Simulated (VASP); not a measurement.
A run of VASP 6.6.1:

Contents of INCAR:

```
SYSTEM = EuGe3Pd
AGGAC = 0.0
ALGO = Normal
EDIFF = 1E-7
ENCUT = 520
GGA = MK
GGA_COMPAT = .False.
ISIF = 2
ISMEAR = -1
LASPH = .True.
LCHARG = .False.
LMAXMIX = 6
LORBIT = 11
LORBMOM = .True.
LREAL = .False.
LSORBIT = .True.
LUSE_VDW = .True.
LWAVE = .False.
MAGMOM = 0 0 7 0 0 0 0 0 0 0 0 0 0 0 0
NELM = 100
PARAM1 = 0.1234
PARAM2 = 0.711357
PREC = Accurate
SIGMA = 0.05
ZAB_VDW = -1.8867
```

Contents of KPOINTS:

```
k-points
0
Gamma
  5 5 5
  0 0 0
```

POSCAR

```
EuGe3Pd
5.9587
   -0.374628526356      0.374628526356      0.848115983352
    0.374628526356     -0.374628526356      0.848115983352
    0.374628526356      0.374628526356     -0.848115983352
Eu Pd Ge
1 1 3
Direct
    0.0007937800      0.0007937800      0.0000000000
    0.6491212700      0.6491212700      0.0000000000
    0.4059125200      0.4059125200      0.0000000000
    0.7585867200      0.2585867200      0.5000000000
    0.2585867200      0.7585867200      0.5000000000
```

Potentials or basis: VASP PAW PBE potentials, release 64 (Eu_2, Pd, Ge_d), 4f in core.

The run is started by

```console
$ cat potpaw_PBE.64/Eu_2/POTCAR potpaw_PBE.64/Pd/POTCAR potpaw_PBE.64/Ge_d/POTCAR > POTCAR
$ mpirun -np 1 vasp_ncl > vasp.out
```

Hardware: 1 thread of Intel(R) Xeon(R) 6975P-C (Granite Rapids), on a shared host.

Problem. Estimate the wall time of this run.

Solution. Run time: 24 min on 1 thread of Intel(R) Xeon(R) 6975P-C (Granite Rapids), on a shared host, peak memory 1.7 GiB. Counts: scf iterations 16, k points 35.
